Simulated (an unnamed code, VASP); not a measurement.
**Cross-check of InGaSe2 between VASP and the unnamed code**

Aim: how closely do two programs agree when they are given the same cell, functional and k mesh? Of the first pair: The structure shown is the start of the unnamed-code relaxation below; VASP solves that cell, so the two are compared at the walk's first step.

Calculated with the unnamed code; plane waves, with VASP 6.6.1 beside it; RPBE.

### 1. Starting point

The cell holds 4 atoms: 1 In, 2 Se and 1 Ga. Its edges and angles: a = 6.722 Å, b = 3.881 Å, c = 33.707 Å, α = 90.0°, β = 90.0°, γ = 30.0°. As first built, before any earlier steps moved the atoms or strained the cell (in the runner's words): the Ga of the upper face replaced by In in a single layer of GaSe. Vacuum lies along c. The height across the vacuum is the one that the program set for its solve, not the one typed.

### 2. The unnamed code: relaxation, RPBE

The unnamed code runs on its default PAW (the set named soft_2) files.

The two programs are compared at the cell with which this relaxation starts, whose forces are those of its first step.

input.yaml reads:

```yaml
crystal:
  lattice:
    - [6.72237547, 0.0, 0.0]
    - [3.36118774, 1.94058264, 0.0]
    - [0.0, 0.0, 20.7757]
  atoms:
    - { symbol: In, position: [0.66666667, 0.0, 0.55801513] }
    - { symbol: Se, position: [0.0, 0.0, 0.38079081] }
    - { symbol: Se, position: [0.0, 0.0, 0.61920919] }
    - { symbol: Ga, position: [0.66666667, 0.0, 0.44198487] }
  periodic: [true, true, false]
kpoints:
  mp_grid: { grid: [11, 11, 1] }
scf:
  occupations: { method: fermi_dirac, width: 0.05 }
hamiltonian:
  xc: rpbe
output:
  forces: true
  stress: true
relax:
  f_tol: 0.02
  max_steps: 50
  cell: {}
```

Started as:

```
$ dft run input.yaml --threads 1 --pin off --max-ram 4096MiB --backend cpu --events-out ev --progress --plain --runs-dir out
```

Numbers of over 12 decimals in the logs are rounded to 6 here.

Log:

```text
Warning: crystal.periodic: the lattice vector that does not repeat stood 0.000° off the slab's normal, 20.776 Å along it as the deck builds it. The run solves the slab on a vector along the normal, 33.707 Å long, with every atom where it was (on the deck's vector they left 15.82 Å outside them, and the widest stretch free of ions among them is 2.41 Å). A fractional position that the run reports is one of the run's ce [...]
crystal.periodic: the lattice vector that does not repeat stood 0.000° off the slab's normal, 20.776 Å along it as the deck builds it. The run solves the slab on a vector along the normal, 33.707 Å long, with every atom where it was (on the deck's vector they left 15.82 Å outside them, and the widest stretch free of ions among them is 2.41 Å). A fractional position that the run reports is one of the run's cell, which [...]
Engine: dft, aarch64-unknown-linux-gnu
Pseudopotentials: kind: paw
Pseudopotential: In, paw, valence charge 13, recommended cutoff 420 eV (normal), In.paw
Pseudopotential: Se, paw, valence charge 16, recommended cutoff 420 eV (normal), Se.paw
Pseudopotential: Ga, paw, valence charge 13, recommended cutoff 420 eV (normal), Ga.paw
Functional definition: RPBE
  parameter kappa = 0.804
  parameter beta = 0.066725
  exchange = rpbe_x(kappa = kappa, mu = beta*pi^2/3)
  correlation = pbe_c(beta = beta)
Crystal: 4 atoms, lattice volume = 439.714 Å³
Basis set: ecut = 420 eV, 8681 PW (Γ), exchange–correlation on 90×54×480 points (8 copies of the dense FFT grid, shifted against one another)
Bands: 35, of which v1, the nominal top of the filled ones, is band 29 counted from 1 (28 counted from 0)
Symmetry: 6 space group operations
Space group: P3m1 (ITA 156), of the structure as read, at distance tolerance 7.6e-5 Å
k-points: 16 of 121 (time reversal used)
Non-local potential: In, projectors of the file, l = 0: 2, l = 1: 2, l = 2: 2, l = 3: 2
Non-local potential: Se, projectors of the file, l = 0: 2, l = 1: 2, l = 2: 3, l = 3: 1
Non-local potential: Ga, projectors of the file, l = 0: 2, l = 1: 2, l = 2: 3, l = 3: 1
PAW form: soft (Blöchl's): semilocal exchange-correlation on the pseudo side does not see the compensation charge
PAW frozen core: In, regenerated for the run's functional, and the local potential with it (the file was generated under x = pbe(κ = 0.804, μ = 0.219515), c = pbe(β = 0.066725))
PAW frozen core: Se, regenerated for the run's functional, and the local potential with it (the file was generated under x = pbe(κ = 0.804, μ = 0.219515), c = pbe(β = 0.066725))
PAW frozen core: Ga, regenerated for the run's functional, and the local potential with it (the file was generated under x = pbe(κ = 0.804, μ = 0.219515), c = pbe(β = 0.066725))
PAW one-centre angular grid: In, 590 points (default); XC on 64 Gauss nodes
[...]
Crystal: 4 atoms, lattice volume = 464.377 Å³
Basis set: ecut = 420 eV, 9149 PW (Γ), exchange–correlation on 90×54×480 points (8 copies of the dense FFT grid, shifted against one another)
iter 1 solved again at ethr=6.78e-6 eV; its pass at ethr=3.10e-3 eV (dr2=3.93e-3 eV) is discarded
SCF iter   1: F=—  HF=-20347.406593 eV  |F-HF|=—  |Δ(HF+E_count)|=         —  Δρ=4.33e-4  dr2=3.88e-3  ethr=6.78e-6  ⟨swp⟩=2.9  Hψ=3501  notcnv=0
preconditioner: auto → Resta (q_TF=auto, 1.929 Å⁻¹)  ε∞=1.6  [insulator: Δε(μ)=1.308 eV  Ē_g=13.987 eV  σ=0.050 eV  W_gap=1.00  n_scr=62 (ndim 8)  ℏωp=10.6 eV  f_vac=0.742  D(μ)=0.00/eV (n_scr^D=0)  ε∞_Penn≈1.6  vacuum switching on, ρ_ref=1.4e-2 e/Å³]
SCF iter   2: F=—  HF=-20347.407777 eV  |F-HF|=—  |Δ(HF+E_count)|=   1.18e-3  Δρ=5.42e-4  dr2=1.64e-2  ethr=6.70e-6  ⟨swp⟩=3.1  Hψ=884  notcnv=0  defer=3  recentre
SCF iter   3: F=—  HF=-20347.406234 eV  |F-HF|=—  |Δ(HF+E_count)|=   1.54e-3  Δρ=2.72e-4  dr2=7.25e-4  ethr=6.70e-6  ⟨swp⟩=2.8  Hψ=736  notcnv=0  defer=5
SCF iter   4: F=—  HF=-20347.406177 eV  |F-HF|=—  |Δ(HF+E_count)|=   5.76e-5  Δρ=7.59e-5  dr2=3.44e-5  ethr=1.25e-6  ⟨swp⟩=2.2  Hψ=845  notcnv=0  defer=5
SCF iter   5: F=—  HF=-20347.406173 eV  |F-HF|=—  |Δ(HF+E_count)|=   4.33e-6  Δρ=2.89e-5  dr2=3.96e-6  ethr=5.93e-8  ⟨swp⟩=3.1  Hψ=995  notcnv=0  defer=5
SCF iter   6: F=—  HF=-20347.406174 eV  |F-HF|=—  |Δ(HF+E_count)|=   1.36e-6  Δρ=8.69e-6  dr2=5.73e-7  ethr=6.83e-9  ⟨swp⟩=3.0  Hψ=1145  notcnv=0  defer=5
SCF iter   7: F=-20347.406174 eV  HF=-20347.406174 eV  |F-HF|=9.26e-8  |Δ(HF+E_count)|=   1.53e-7  Δρ=3.39e-6  dr2=6.15e-8  ethr=6.90e-10  ⟨swp⟩=5.8  Hψ=2313  notcnv=0
SCF 4 converged in 7 iterations: F = -20347.406174 eV  dr2 = 6.15e-8
relax step   4: F+E_penalty+E_count = -20347.40617411 eV  Δ(F+E_penalty+E_count) = -6.645e-3 eV  max|allowed force component| = 3.820e-2 eV/Å  Δτ_max = 0.0162 Å  P = +0.290 N/m  Ω = 464.377 Å³  energy of the carried Pulay correction = -1.206e-3 eV  fix = [c, alpha, beta]  reactions: c +0.000 N/m  (7 SCF iters, dr2 threshold 4.00e-7 eV, accepted)
[...]
relax step   5: F+E_penalty+E_count = -20347.40686723 eV  Δ(F+E_penalty+E_count) = -6.931e-4 eV  max|allowed force component| = 1.768e-2 eV/Å  Δτ_max = 0.0027 Å  P = +0.042 N/m  Ω = 467.298 Å³  energy of the carried Pulay correction = -1.344e-3 eV  fix = [c, alpha, beta]  reactions: c +0.000 N/m  (6 SCF iters, dr2 threshold 9.40e-8 eV, accepted)
[...]
relax step   6: F+E_penalty+E_count = -20347.40806804 eV  Δ(F+E_penalty+E_count) = -1.201e-3 eV  max|allowed force component| = 1.746e-2 eV/Å  Δτ_max = 0.0000 Å  P = +0.036 N/m  Ω = 467.298 Å³  fix = [c, alpha, beta]  reactions: c +0.000 N/m  stress off target by 3.64e-2 N/m on what of the cell is left free  SCF on the basis re-selected at this cell (its energy is not comparable with the rows above)  (11 SCF iters)
basis re-selected at this cell: Δ(F+E_penalty+E_count) = -1.201e-3 eV, ΔP = -0.006 N/m vs the last step (what re-selecting the basis moved, of the pressure what is left beyond the Pulay correction that the steps carried, after the strain that the cell walked since its last selection, with what the two solves' SCF thresholds leave and, on support functions, any second-order correction that the steps lacked; it is no measure of the basis error at this ecutwfc). The dense FFT grid was sized anew with the basis: this SCF ran on 48×27×240 points, the steps before it on 45×27×240, so part of this shift can come from that change (see relax.cell in the input reference). [rest of the remark cut]
SCF converged after 11 iterations
Free energy (F): -20347.408068 eV
Harris-Foulkes:  -20347.408068 eV  (|F-HF|=8.94e-9)
Internal energy: -20347.408068 eV  (E = F + TS)
E sigma→0 (E₀):  -20347.408068 eV
Entropy (-TS):   -0.000000 eV (-0.000 meV/atom)
Fermi energy:    -5.097574 eV
--- Per-component energies (eV) ---
  E_band       = -1636.224561
  E_kinetic    = 591.396537
  E_local      = -139200.173439  (includes V_loc(G=0)·N_el)
  E_nonlocal   = -403.043230
  E_hartree    = 68999.136707
  E_xc         = -491.595771
  E_vxc        = -349.767025  (∫ρ·V_xc dr)
  E_paw        = -9991.732618  (= ΣΔE_a)
  E_vpaw       = -272.908987  (= ΣTr[D̂ρ^β])
  E_aug_tail   = -0.001275  (compensation charges beyond the density's cutoff)
  E_ewald      = 60149.210932
  E_core_change = -0.605912  (= ΣΔE_core)
  E_smearing   = -0.000000  (= −TS)
  E_closure    = 0.000000  (closes the sum)
  Σ components = -20347.408068   (vs F -20347.408068, Δ=0.00e0)
--- Forces (eV/Å), atoms counted from 1 ---
  atom   1  In    -0.00000000     0.00000000    -0.01745843
  atom   2  Se    -0.00000000     0.00000000     0.00132776
  atom   3  Se     0.00000000     0.00000000     0.01220337
  atom   4  Ga     0.00000000    -0.00000000     0.00392709
  max |Σ_I F_I| component: 2.06e-7 eV/Å
--- 2D stress c σ (N/m, compression-positive) ---
        0.036388      -0.000000       0.000000
       -0.000000       0.036388      -0.000000
        0.000000      -0.000000       0.000000
  P = ½ c Tr σ = 0.0364 N/m
--- Relaxed structure (5 steps of the walk, 5 accepted, 1 SCFs on fresh bases) ---
  F+E_penalty+E_count = -20347.40806804 eV   max|allowed force component| = 1.746e-2 eV/Å   (the final SCF, on the basis selected at the relaxed cell)
  cell:  # Å, volume = 467.2979 Å³
    - [6.930023, -8.927760081451832e-9, 0]
    - [3.465011, 2.000525, 0]
    - [0, 0, 33.706617474732]
  atoms:
    - { symbol: In, position: [0.666667, 2.371029680641386e-18, 0.346402] }
    - { symbol: Se, position: [1.929418825980853e-17, -1.185706877481453e-18, 0.233478] }
    - { symbol: Se, position: [1.5659284063402658e-17, 4.266649417127346e-18, 0.386086] }
    - { symbol: Ga, position: [0.666667, -5.451971819165076e-18, 0.266771] }
```

Elapsed: 2 min, on 1 thread of Arm Neoverse V2, shared host.

The column dr2 measures how far the density is from self-consistency, as an energy; F and HF (Harris–Foulkes) agree once it is small.

### 3. VASP: single point, RPBE, start cell, pair 1

The same cell, functional, mesh and smearing now go to VASP, with its own data sets.

Lines of VASP's logs that name or quote its potential files are left out.

INCAR reads:

```
SYSTEM = InGaSe2
PREC = Accurate
ENCUT = 400
EDIFF = 1E-06
NELM = 120
ISMEAR = -1
SIGMA = 0.05
LREAL = .FALSE.
ALGO = Normal
GGA = RP
NBANDS = 25
LORBIT = 11
LWAVE = .FALSE.
LCHARG = .FALSE.
ISIF = 2
LDIPOL = .TRUE.
IDIPOL = 3
DIPOL = 0.5 0.5 0.308
LVHAR = .TRUE.
LASPH = .TRUE.
GGA_COMPAT = .FALSE.
EFERMI = MIDGAP
NELMDL = -8
```

POSCAR reads:

```
InGaSe2
1.0
    6.7223750000      0.0000000000      0.0000000000
    3.3611880000      1.9405830000      0.0000000000
    0.0000000000      0.0000000000     33.7066170000
In Se Ga
1 2 1
Direct
    0.6666667658      0.0000000000      0.3439430009
    0.0000000991      0.0000000000      0.2347075057
    0.0000000991      0.0000000000      0.3816610845
    0.6666667658      0.0000000000      0.2724255893
```

KPOINTS reads:

```
Automatic mesh
0
Gamma
11 11 1
0 0 0
```

The projector-augmented-wave data sets are In_d, Se and Ga_d (PBE family, release 64).

Started as:

```
$ mpirun -np 1 vasp_std
```

Log:

```text
[banner, memory and clock lines left out]
running    1 mpi-ranks, on    1 nodes
 distrk:  each k-point on    1 cores,    1 groups
 distr:  one band on    1 cores,    1 groups

 POSCAR found type information on POSCAR InSeGa
 POSCAR found :  3 types and       4 ions
|                                                                             |
|               ----> ADVICE to this user running VASP <----                  |
|                                                                             |
|     You enforced a specific xc type in the INCAR file but a different       |
|     [... a line on the potential file left out ...]
|     I HOPE YOU KNOW WHAT YOU ARE DOING!                                     |
|                                                                             |

 LDA part: xc-table for (Slater+PW92), standard interpolation
 POSCAR, INCAR and KPOINTS ok, starting setup
 FFT: planning ... GRIDC
 FFT: planning ... GRID_SOFT
 FFT: planning ... GRID
 WAVECAR not read
 entering main loop
       N       E                     dE             d eps       ncg     rms          rms(c)
DAV:   1     0.258457429347E+03    0.25846E+03   -0.13929E+04   928   0.101E+03
DAV:   2     0.170985480745E+02   -0.24136E+03   -0.23771E+03   968   0.258E+02
DAV:   3    -0.122708317745E+02   -0.29369E+02   -0.29188E+02  1034   0.105E+02
DAV:   4    -0.133157755162E+02   -0.10449E+01   -0.10435E+01  1046   0.239E+01
DAV:   5    -0.133446449589E+02   -0.28869E-01   -0.28857E-01  1118   0.365E+00
DAV:   6    -0.133459095933E+02   -0.12646E-02   -0.12646E-02  1231   0.668E-01
DAV:   7    -0.133459288952E+02   -0.19302E-04   -0.19302E-04  1208   0.851E-02
DAV:   8    -0.133459296729E+02   -0.77766E-06   -0.77758E-06  1088   0.154E-02    0.648E+00
DAV:   9    -0.130256107185E+02    0.32032E+00   -0.74282E-01  1099   0.138E+01    0.417E+00
DAV:  10    -0.130099671076E+02    0.15644E-01   -0.44420E-01  1319   0.738E+00    0.726E-01
DAV:  11    -0.130071635286E+02    0.28036E-02   -0.51483E-02  1157   0.285E+00    0.542E-01
DAV:  12    -0.130076781183E+02   -0.51459E-03   -0.74811E-03  1086   0.671E-01    0.213E-01
DAV:  13    -0.130077464031E+02   -0.68285E-04   -0.12052E-03  1088   0.311E-01    0.818E-02
DAV:  14    -0.130078599447E+02   -0.11354E-03   -0.61793E-04   948   0.155E-01    0.293E-02
[...]
DAV:  18    -0.130083339534E+02   -0.18713E-03   -0.22145E-05   757   0.196E-02    0.488E-03
DAV:  19    -0.130083829362E+02   -0.48983E-04   -0.40418E-06   861   0.982E-03    0.460E-03
DAV:  20    -0.130084075500E+02   -0.24614E-04   -0.74602E-07   737   0.772E-03    0.243E-03
DAV:  21    -0.130084335867E+02   -0.26037E-04   -0.14227E-06   721   0.107E-02    0.101E-03
DAV:  22    -0.130084382304E+02   -0.46436E-05   -0.89746E-08   776   0.276E-03    0.753E-04
DAV:  23    -0.130084429243E+02   -0.46939E-05   -0.70680E-08   664   0.229E-03    0.394E-04
DAV:  24    -0.130084471624E+02   -0.42381E-05   -0.12878E-07   671   0.376E-03    0.408E-04
DAV:  25    -0.130084474449E+02   -0.28247E-06   -0.10387E-08   656   0.106E-03
   1 F= -.13008447E+02 E0= -.13008447E+02  d E =-.122822E-09
```

Hardware: 1 MPI rank of Intel Xeon 6975P-C (Granite Rapids), shared host.

(Continued in part 2 of 2.)

[Lines on the potential files, build, host, timing and source positions are cut from VASP's logs without a mark.]

[Logs are printed without paths, hosts, clocks, repeated set-up lines and the standing remarks that a program may print on its own settings, such as how far it seeks lower states.]

[Hosts, paths, dates, database ids (printed as entryN), source tags and the programs' standing remarks are cut or masked in the printed files.]

[VASP runs that did not converge can be left out without a line of their own.]
